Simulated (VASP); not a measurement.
# In16HCO23 (a cell with a defect) in VASP: further runs

The runs below take In16HCO23 (a cell with a defect) through single point, with PBE.

All numbers are computed with VASP 6.6.1; they aren't measurements. Logs are shortened: lines on timing, memory, paths and dates and some standing lists are left out, and cuts for length are marked.

## (1) The cell of the first run

The cell holds a defect, 41 atoms: a = 8.910 Å, b = 8.910 Å, c = 8.910 Å, α = 109.47°, β = 109.47°, γ = 109.47°.

## (2) Single point, PBE

File INCAR:

```
SYSTEM = In16HCO23
  ALGO = Normal
  EDIFF = 1E-6
  ENCUT = 520
  GGA = PE
  GGA_COMPAT = .False.
  ISIF = 2
  ISMEAR = -1
  LASPH = .True.
  LCHARG = .False.
  LREAL = Auto
  LWAVE = .False.
  NBANDS = 202
  NELECT = 352.0
  NELM = 120
  PREC = Accurate
  SIGMA = 0.01
```

File KPOINTS:

```
Automatic mesh
0
Gamma
  1 1 1
  0.25 0.25 0.25
```

File POSCAR:

```
In16HCO23
1.0
   -5.1442825100      5.1442825100      5.1442825100
    5.1442825100     -5.1442825100      5.1442825100
    5.1442825100      5.1442825100     -5.1442825100
In C O H
16 1 23 1
Direct
    0.2793588129      0.5290611190      0.7461812235
    0.7120983694      0.4622707336      0.2415352961
   -0.0019149999      0.4992997340     -0.0051197657
   -0.0024059510     -0.0016685347      0.4933973806
    0.7490319546      0.2837067917      0.5279574483
    0.2466625326      0.7152449139      0.4615253900
    0.7838306643      0.0366840961      0.7440940219
    0.2121139322      0.9633978383      0.2429108481
    0.5311317588      0.7489526610      0.2874465588
    0.7448920444      0.7790990218      0.0300574588
    0.4951933428     -0.0054856987     -0.0042049096
    0.4938065699      0.4932480717      0.4897023145
    0.2463598747      0.2116845642      0.9577748545
    0.4631128375      0.2456975713      0.7099766324
    0.9611440935      0.2457146386      0.2127894382
    0.0286285706      0.7468927023      0.7773834424
    0.5307754336      0.7710205790      0.5564698506
    0.7720775196      0.5389332051      0.5284004712
    0.5048762405      0.2280626445      0.9543729907
    0.7686578572      0.7249815864      0.2617234528
    0.2131764258      0.4394766209      0.4601520395
    0.2685129871      0.0063604808      0.0396669681
    0.4511275597      0.4558240847      0.2135365793
    0.9494473725      0.7246503994      0.9833955274
    0.7284184489      0.2264263478      0.2647144851
    0.9624536586      0.5071330828      0.2309017914
    0.2299850347      0.9618161990      0.4998522760
    0.0389130072      0.2682188685      0.0005724682
    0.0336139455      0.4888421338      0.7604058639
    0.7286216246      0.9944621257      0.9626119071
    0.2664671377      0.7348091789      0.2127882334
    0.9948965138      0.9553659781      0.7222244934
    0.7276909625      0.2683176061      0.7666654751
    0.2571584228      0.7676390548      0.7261748992
    0.2244906364      0.2679545181      0.7305242489
    0.4893186921      0.7602467306      0.0348658780
    0.0041541867      0.0368330374      0.2642975768
    0.7665729309      0.0395733702      0.4815082823
    0.5394511162      0.5297054280      0.7712866713
    0.4603799621      0.2264235390      0.4497542288
    0.5437457887      0.7778798019      0.6865804030
```

Potentials or basis: VASP PAW PBE potentials, release 64 (In_d, C, O, H).

Command:

```sh
$ cat potpaw_PBE.64/In_d/POTCAR potpaw_PBE.64/C/POTCAR potpaw_PBE.64/O/POTCAR potpaw_PBE.64/H/POTCAR > POTCAR
$ mpirun -np 1 vasp_std > vasp.out
```

OUTCAR:

```text
SYSTEM = In16HCO23
   EDIFF = 1E-6
   ENCUT = 520
   GGA = PE
   ISIF = 2
   ISMEAR = -1
   LASPH = .True.
   LREAL = Auto
   NELECT = 352.0
   NELM = 120
   PREC = Accurate

 ion  position               nearest neighbor table
   1  0.279  0.529  0.746-  29 2.15  35 2.16  21 2.19  36 2.25  39 2.25  34 2.26  11 3.40  10 3.41
                            14 3.42  16 3.43  12 3.44   6 3.45   3 3.86   4 3.87  13 3.87   5 3.88
   2  0.712  0.462  0.242-  20 2.15  26 2.17  25 2.23  18 2.23  23 2.23  19 2.24  12 3.40  15 3.41
                            11 3.41   5 3.41  13 3.42   9 3.43  10 3.87   3 3.88  14 3.89   4 3.91
   3  0.998  0.499  0.995-  31 2.18  29 2.19  33 2.19  26 2.21  24 2.22  28 2.22   7 3.38   8 3.39
                            16 3.39   6 3.40   5 3.41  15 3.44   1 3.86   2 3.88  10 3.89   9 3.89
   4  0.998  0.998  0.493-  38 2.18  27 2.19  37 2.20  32 2.20  35 2.20  20 2.21  10 3.38  13 3.39
                             7 3.39   8 3.39  14 3.39   9 3.41  15 3.85   1 3.87   6 3.88   5 3.89
   5  0.749  0.284  0.528-  38 2.14  25 2.16  18 2.21  29 2.22  33 2.24  40 2.25  12 3.39  16 3.39
                             7 3.40   3 3.41   2 3.41  14 3.43  15 3.86   1 3.88  11 3.88   4 3.89
   6  0.247  0.715  0.462-  27 2.17  17 2.20  34 2.21  26 2.22  31 2.34  21 2.37   9 3.37   3 3.40
                            12 3.42   8 3.42  15 3.44   1 3.45   4 3.88  14 3.88  11 3.89  16 3.91
   7  0.784  0.037  0.744-  17 2.18  28 2.22  33 2.24  32 2.27  30 2.28  38 2.30  41 2.31   9 3.36
                             3 3.38   4 3.39   5 3.40  13 3.40  15 3.44  14 3.88  16 3.92   6 3.93
   8  0.212  0.963  0.243-  22 2.15  40 2.17  31 2.20  37 2.20  27 2.25  24 2.27   3 3.39   4 3.39
                            16 3.41   6 3.42  14 3.42  10 3.42  12 3.86  11 3.86  15 3.90  13 3.91
   9  0.531  0.749  0.287-  31 2.17  36 2.20  23 2.25  38 2.25  20 2.27  17 2.34  12 3.34   7 3.36
                             6 3.37   4 3.41   2 3.43  10 3.46   3 3.89   8 3.91   5 3.91  11 3.92
  10  0.745  0.779  0.030-  39 2.16  24 2.17  30 2.23  20 2.23  37 2.24  36 2.24   4 3.38  11 3.39
                             1 3.41  15 3.42   8 3.42   9 3.46   2 3.87   3 3.89  14 3.91  16 3.92
  11  0.495  0.995  0.996-  30 2.20  25 2.20  34 2.21  22 2.21  19 2.21  36 2.21  10 3.39   1 3.40
                            15 3.40  16 3.40  13 3.40   2 3.41   8 3.86   5 3.88   6 3.89  14 3.91
  12  0.494  0.493  0.490-  40 2.18  17 2.22  23 2.25  18 2.26  21 2.29  39 2.29  41 2.34   9 3.34
                             5 3.39   2 3.40  14 3.41   6 3.42   1 3.44   8 3.86  13 3.88  15 3.88
  13  0.246  0.212  0.958-  23 2.13  28 2.19  35 2.21  32 2.21  22 2.23  19 2.27   4 3.39   7 3.40
                            11 3.40  14 3.41  16 3.41   2 3.42   1 3.87  12 3.88   8 3.91   3 3.91
  14  0.463  0.246  0.710-  19 2.15  33 2.16  39 2.20  27 2.23  40 2.26  35 2.26   4 3.39  13 3.41
                            12 3.41   8 3.42   1 3.42   5 3.43   6 3.88   7 3.88   2 3.89   3 3.90
  15  0.961  0.246  0.213-  21 2.11  37 2.18  30 2.19  25 2.24  28 2.26  26 2.28  11 3.40   2 3.41
                            10 3.42   3 3.44   6 3.44   7 3.44   4 3.85   5 3.86  12 3.88   8 3.90
  16  0.029  0.747  0.777-  18 2.15  32 2.16  34 2.19  24 2.22  22 2.27  29 2.27   3 3.39   5 3.39
                            11 3.40  13 3.41   8 3.41   1 3.43  12 3.90   4 3.90   6 3.91   7 3.92
  17  0.531  0.771  0.556-  41 1.10   7 2.18   6 2.20  12 2.22   9 2.34
  18  0.772  0.539  0.528-  16 2.15   5 2.21   2 2.23  12 2.26
  19  0.505  0.228  0.954-  14 2.15  11 2.21   2 2.24  13 2.27
  20  0.769  0.725  0.262-   2 2.15   4 2.21  10 2.23   9 2.27
  21  0.213  0.439  0.460-  15 2.11   1 2.19  12 2.29   6 2.37
  22  0.269  0.006  0.040-   8 2.15  11 2.21  13 2.23  16 2.27
  23  0.451  0.456  0.214-  13 2.13   2 2.23  12 2.25   9 2.25
[... 15 lines left out ...]
  39  0.539  0.530  0.771-  10 2.16  14 2.20   1 2.25  12 2.29
  40  0.460  0.226  0.450-   8 2.17  12 2.18   5 2.25  14 2.26
  41  0.544  0.778  0.687-  17 1.10   7 2.31  12 2.34

  LATTYP: Found a body centered cubic cell.
 ALAT       =    10.2885650200

  Lattice vectors:

 A1 = (  -5.1442825100,   5.1442825100,   5.1442825100)
 A2 = (   5.1442825100,  -5.1442825100,   5.1442825100)
 A3 = (   5.1442825100,   5.1442825100,  -5.1442825100)

Analysis of symmetry for initial positions (statically):
=====================================================================
 Subroutine PRICEL returns:
 Original cell was already a primitive cell.

 Routine SETGRP: Setting up the symmetry group for a
 body centered cubic supercell.

 Subroutine GETGRP returns: Found  1 space group operations
 (whereof  1 operations were pure point group operations)
 out of a pool of 48 trial point group operations.

The static configuration has the point symmetry C_1 .

Analysis of symmetry for dynamics (positions and initial velocities):
=====================================================================
 Subroutine PRICEL returns:
 Original cell was already a primitive cell.

 Routine SETGRP: Setting up the symmetry group for a
 body centered cubic supercell.

 Subroutine GETGRP returns: Found  1 space group operations
 (whereof  1 operations were pure point group operations)
 out of a pool of 48 trial point group operations.
[... 121 lines left out ...]
     0.097195284  0.097195284  0.000000000     0.000000000  0.000000000  1.000000000

  Length of vectors
     0.137454889  0.137454889  0.137454889

  Shift w.r.t. Gamma in fractional coordinates (k-lattice)
     0.250000000  0.250000000  0.250000000

 Subroutine IBZKPT returns following result:
 ===========================================

 Found      1 irreducible k-points:

 Following reciprocal coordinates:
            Coordinates               Weight
  0.250000  0.250000  0.250000      2.000000
   k-points           NKPTS =      1   k-points in BZ     NKDIM =      1   number of bands    NBANDS=    202
   number of dos      NEDOS =    301   number of ions     NIONS =     41
   total plane-waves  NPLWV = 343000
   dimension x,y,z NGX =    70 NGY =   70 NGZ =   70
   dimension x,y,z NGXF=   140 NGYF=  140 NGZF=  140
   ions per type =              16   1  23   1
   NGX,Y,Z   is equivalent  to a cutoff of  13.06, 13.06, 13.06 a.u.
   NGXF,Y,Z  is equivalent  to a cutoff of  26.12, 26.12, 26.12 a.u.
 SYSTEM =  In16HCO23
   PREC   = accura    normal or accurate (medium, high low for compatibility)
   ISTART =      0    job   : 0-new  1-cont  2-samecut
   ICHARG =      2    charge: 1-file 2-atom 10-const
   ISPIN  =      1    spin polarized calculation?
   LNONCOLLINEAR =      F non collinear calculations
   LSORBIT =      F    spin-orbit coupling
   LASPH  =      T    aspherical Exc in radial PAW
   ENCUT  =  520.0 eV  38.22 Ry    6.18 a.u.  16.57 16.57 16.57*2*pi/ulx,y,z
   NELM   =    120;   NELMIN=  2; NELMDL= -5     # of ELM steps
   EDIFF  = 0.1E-05   stopping-criterion for ELM
   LREAL  =      T    real-space projection
   EDIFFG = 0.1E-04   stopping-criterion for IOM
   NSW    =      0    number of steps for IOM
   IBRION =     -1    ionic relax: 0-MD 1-quasi-New 2-CG
   NFREE  =      0    steps in history (QN), initial steepest desc. (CG)
   ISIF   =      2    stress and relaxation
   ISYM   =      2    0-nonsym 1-usesym 2-fastsym
   POTIM  = 0.5000    time-step for ionic-motion
   TEBEG  =    0.0;   TEEND  =   0.0 temperature during run
   PSTRESS=    0.0 pullay stress
   NELECT =     352.0000    total number of electrons
   NUPDOWN=      -1.0000    fix difference up-down
   EMIN   =  10.00;   EMAX   =-10.00  energy-range for DOS
   EFERMI =   0.00;   METHOD = LEGACY
   ISMEAR =    -1;   SIGMA  =   0.01  broadening in eV -4-tet -1-fermi 0-gaus
   EFERMI_NEDOS =   21; number of points for ismear=-14 and -15
   IALGO  =     38    algorithm
   IMIX   =      4    mixing-type and parameters
     AMIX     =   0.40;   BMIX     =  1.00
     AMIX_MAG =   1.60;   BMIX_MAG =  1.00
  volume/ion in A,a.u.               =      13.28        89.63
  Fermi-wavevector in a.u.,A,eV,Ry     =   1.415503  2.674914 27.261311  2.003650
  Thomas-Fermi vector in A             =   2.536935
   LORBIT       =      0    0 simple, 1 ext, 2 COOP (PROOUT), +10 PAW based schemes
   GGA     = PE    functional components
   LHFCALC =     F    Hartree Fock is set to
   AEXX    =    0.0000 exact exchange contribution
   IVDW    =     0    specifies the selected vdW correction
   LEPSILON=     F    determine dielectric tensor
   LRPA    =     F    only Hartree local field effects (RPA)
 non-spin polarized calculation
  energy-cutoff  :      520.00
  volume of cell :      544.55
 maximum number of plane-waves:     14672
 NGX is ok and might be reduce to    70
   NGX = 33   NGY = 33   NGZ = 33

 number of electron     352.0000014 magnetization

 Free energy of the ion-electron system (eV)
  ---------------------------------------------------
  ext. energy  EPLUGINS =         0.00000000
  ---------------------------------------------------
  free energy    TOTEN  =      -218.53745609 eV

  energy without entropy =     -218.53745609  energy(sigma->0) =     -218.53745609

 E-fermi :   6.1568     XC(G=0): -10.8359

 val. band max:        5.9089302044   @ k =   0.2500   0.2500   0.2500
 cond. band min:       8.5848101840   @ k =   0.2500   0.2500   0.2500
 fundamental gap:      2.6758799796
 Fermi energy:         6.1567944825

 k-point     1 :       0.2500    0.2500    0.2500
  band No.  band energies     occupation
      1     -12.2336      2.00000
      2     -12.2143      2.00000
      3     -12.2083      2.00000
      4     -12.0554      2.00000
      5     -11.8450      2.00000
      6     -11.8241      2.00000
[... 180 lines left out ...]
    187      10.8878      0.00000
    188      10.9308      0.00000
 [bands above 188 left out]

------------------------ aborting loop because EDIFF is reached ----------------------------------------

  FORCE on cell =-STRESS in cart. coord.  units (eV):
  Direction    XX          YY          ZZ          XY          YZ          ZX
  --------------------------------------------------------------------------------------
  -------------------------------------------------------------------------------------
  Total       19.6545118     18.6703766     20.0329042     -0.0068714      0.0957044      0.1482952
  in kB       57.8280329     54.9324839     58.9413492     -0.0202172      0.2815842      0.4363182
  external PRESSURE =      57.2339553 kB  Pullay stress =       0.0000000 kB

 VOLUME and BASIS-vectors are now :
 -----------------------------------------------------------------------------
  energy-cutoff  :      520.00
  volume of cell :      544.55
      direct lattice vectors                 reciprocal lattice vectors
    -5.144282510  5.144282510  5.144282510     0.000000000  0.097195284  0.097195284
     5.144282510 -5.144282510  5.144282510     0.097195284  0.000000000  0.097195284
     5.144282510  5.144282510 -5.144282510     0.097195284  0.097195284  0.000000000

 POSITION                                       TOTAL-FORCE (eV/Angst)
 -----------------------------------------------------------------------------------
      5.12311      2.55403      0.32017         0.002497      0.003015      0.012507
     -0.04266      2.52771      4.79876         0.002795     -0.009133     -0.004879
      2.55205      7.68384      2.58503        -0.004349      0.004690      0.005493
      2.54197      2.53438      7.72943         0.003029     -0.000107     -0.005645
      0.32220      5.10973      2.59674        -0.004485     -0.002398      0.006443
      4.78474     -0.03630      2.57411        -0.023243      0.021451      0.012312
[... 33 lines left out ...]
      1.11012      3.51720      1.21945        -0.003057     -0.004513      0.002247
      4.73642      2.32751      3.26685         0.017344      0.016799     -0.012680
 -----------------------------------------------------------------------------------
    total drift:                               -0.010156     -0.004447     -0.015438

  FREE ENERGIE OF THE ION-ELECTRON SYSTEM (eV)
  ---------------------------------------------------
  free  energy   TOTEN  =      -218.5374560886 eV

  energy  without entropy=     -218.5374560886  energy(sigma->0) =     -218.53745609
```

Wall time 13 min (1 thread of AMD EPYC 7R13, shared host); peak memory 0.7 GiB.

Results:

```yaml
Free_energy: -218.5375 eV
Largest_force: 0.043 eV/Å
```

Forces on the atoms (eV/Å):
```
In   0.002  0.003  0.013
In   0.003 -0.009 -0.005
In  -0.004  0.005  0.005
In   0.003  0.000 -0.006
In  -0.004 -0.002  0.006
In  -0.023  0.021  0.012
In  -0.025 -0.003 -0.034
In  -0.002  0.005  0.002
In   0.023  0.031 -0.019
In   0.000 -0.003 -0.003
In  -0.006 -0.005  0.002
In   0.024 -0.011  0.012
In  -0.002  0.004 -0.001
In  -0.003 -0.008 -0.020
In  -0.003 -0.001 -0.011
In  -0.003 -0.002 -0.004
C   -0.006 -0.025  0.022
O    0.004 -0.003  0.005
O   -0.005  0.004  0.007
O   -0.013  0.002  0.010
O    0.001  0.003 -0.002
O    0.012  0.002  0.006
O   -0.002 -0.001 -0.012
O   -0.001 -0.001 -0.004
O    0.001  0.006  0.001
O    0.011  0.003  0.008
O    0.002  0.004 -0.010
O    0.013  0.003  0.003
O   -0.004  0.002 -0.007
O   -0.014 -0.012  0.012
O    0.000 -0.012  0.002
O   -0.001  0.001 -0.003
O    0.013  0.003 -0.005
O   -0.003 -0.014  0.007
O    0.008 -0.004  0.003
O    0.003 -0.005 -0.017
O    0.000  0.008  0.010
O    0.001 -0.004  0.011
O   -0.011  0.002  0.011
O   -0.003 -0.005  0.002
H    0.017  0.017 -0.013
```

Caveat: the k points lie up to 0.86 Å⁻¹ apart; the cell carries a net charge on a neutralising background, which shifts energy and pressure; the cell is charged against a uniform background, so pressure and absolute levels hang on convention; spin-orbit coupling is left out, which moves the levels of the heavy elements.

## (3) Single point, PBE

File INCAR:

```
SYSTEM = In16HCO23
PREC = Accurate
ENCUT = 520
EDIFF = 1E-6
ISMEAR = -1
SIGMA = 0.01
LREAL = Auto
LASPH = .True.
NELM = 120
ALGO = Normal
ISIF = 2
LWAVE = .False.
LCHARG = .True.
GGA = PE
LELF = .True.
LVHAR = .True.
NBANDS = 202
GGA_COMPAT = .False.
```

KPOINTS is that of step 2.

File POSCAR:

```
In16HCO23
1.0
   -5.1442825100      5.1442825100      5.1442825100
    5.1442825100     -5.1442825100      5.1442825100
    5.1442825100      5.1442825100     -5.1442825100
In C O H
16 1 23 1
Direct
    0.2804642744      0.5290669300      0.7475004134
    0.7154562341      0.4659366785      0.2500510776
    0.0025751769      0.4994352182      0.0015480001
   -0.0022325906      0.0008161111      0.5006402919
    0.7530214909      0.2818498523      0.5354311748
    0.2386128393      0.7238244571      0.4750709157
    0.7800751386      0.0295974796      0.7518113153
    0.2175640952      0.9675555896      0.2502253740
    0.5330809464      0.7494927892      0.2633656284
    0.7531948496      0.7845921801      0.0310167486
    0.4987907860      0.0007918236     -0.0011266620
    0.5106900015      0.4961481637      0.5124642360
    0.2487744092      0.2169078031      0.9675834982
    0.4672262468      0.2460629603      0.7188403947
    0.9676042766      0.2509342696      0.2198286668
    0.0318012364      0.7504985657      0.7863900630
    0.5202941777      0.7651772858      0.5601265109
    0.7770012151      0.5405647700      0.5362631343
    0.5082621010      0.2338185812      0.9642150572
    0.7727135487      0.7275160085      0.2602522486
    0.2275857282      0.4499817306      0.4677203930
    0.2729141335      0.0117271114      0.0470499626
    0.4580444465      0.4649555930      0.2258348589
    0.9568297654      0.7272852482      0.9920910808
    0.7346513477      0.2269710267      0.2726938222
    0.9658087699      0.5104598410      0.2397677143
    0.2302959747      0.9670859670      0.5059768761
    0.0421988419      0.2706189882      0.0091067185
    0.0357707247      0.4879970761      0.7653691501
    0.7322370801      0.9976082188      0.9653242557
    0.2733168545      0.7382153716      0.2210134076
    0.9915766755      0.9566308773      0.7289717657
    0.7305792233      0.2638076946      0.7739333660
    0.2555524880      0.7708070425      0.7334832271
    0.2264196140      0.2698826178      0.7370567214
    0.4920915336      0.7635838049      0.0253968775
    0.0085653088      0.0436822928      0.2724255713
    0.7555074372      0.0274913601      0.4855084627
    0.5457900628      0.5291309081      0.7802358348
    0.4671635305      0.2264889089      0.4593113128
    0.4378981141      0.6663020279      0.4110094199
```

Potentials or basis: VASP PAW PBE potentials, release 64 (In_d, C, O, H).

Command:

```sh
$ cat potpaw_PBE.64/In_d/POTCAR potpaw_PBE.64/C/POTCAR potpaw_PBE.64/O/POTCAR potpaw_PBE.64/H/POTCAR > POTCAR
$ mpirun -np 1 vasp_std > vasp.out
```

Run time: 14 min. Hardware: 1 thread of AMD EPYC 7R13, shared host; peak memory 0.7 GiB.

The run converged. Its results:

| Item | Value |
| --- | --- |
| Free energy | -223.6301 eV |
| Pressure | 2.6 GPa |
| Largest force | 0.047 eV/Å |
| Band gap on the k mesh | zero (an odd number of electrons rules out a gap without spin polarisation) |

Forces on the atoms (eV/Å):
```
In   0.010  0.015  0.019
In  -0.011 -0.002 -0.010
In  -0.003  0.001  0.003
In   0.012 -0.018  0.002
In  -0.005  0.000 -0.009
In  -0.029  0.028  0.025
In  -0.005 -0.009 -0.031
In   0.001  0.001 -0.008
In   0.011  0.000 -0.014
In   0.006 -0.020  0.004
In  -0.012  0.005  0.000
In   0.027 -0.023  0.022
In  -0.004  0.007 -0.009
In  -0.001  0.002  0.003
In  -0.003 -0.010 -0.012
In   0.013  0.000 -0.014
C    0.021  0.002  0.008
O    0.004 -0.004  0.017
O    0.005 -0.007  0.001
O   -0.007  0.026  0.005
O   -0.003 -0.002 -0.001
O    0.004 -0.010  0.007
O    0.024  0.015 -0.008
O   -0.010  0.009  0.000
O    0.010  0.008 -0.001
O    0.015 -0.001  0.008
O    0.008  0.002 -0.006
O   -0.004  0.007  0.004
O   -0.008  0.000  0.003
O   -0.005 -0.009  0.006
O    0.012  0.020 -0.005
O   -0.016 -0.005  0.004
O   -0.001  0.002 -0.004
O   -0.009 -0.013  0.003
O   -0.002 -0.003 -0.015
O   -0.009 -0.015  0.001
O    0.008  0.023  0.002
O   -0.006  0.004  0.010
O   -0.002 -0.009 -0.007
O   -0.012 -0.002  0.001
H   -0.023 -0.016 -0.006
```

Stress tensor (GPa, compression positive):
```
 2.79 -0.16 -0.90
-0.16  2.70 -0.83
-0.90 -0.83  2.44
```

Levels at points of the mesh, in eV from the Fermi level:
```
           k point  band 173  band 174  band 175  band 176  band 177  band 178  band 179  band 180
(0.25, 0.25, 0.25)     -1.05     -0.98     -0.28      0.00      2.60      2.71      2.75      2.90
```

Caveat: the k points lie up to 0.86 Å⁻¹ apart, too coarse for converged energies and pressures of a metal; spin-orbit coupling is left out, which moves the levels of the heavy elements; an odd number of electrons without spin polarisation forces a metal; a magnetic or distorted state may lie lower.

(Continued in part 2 of 2.)
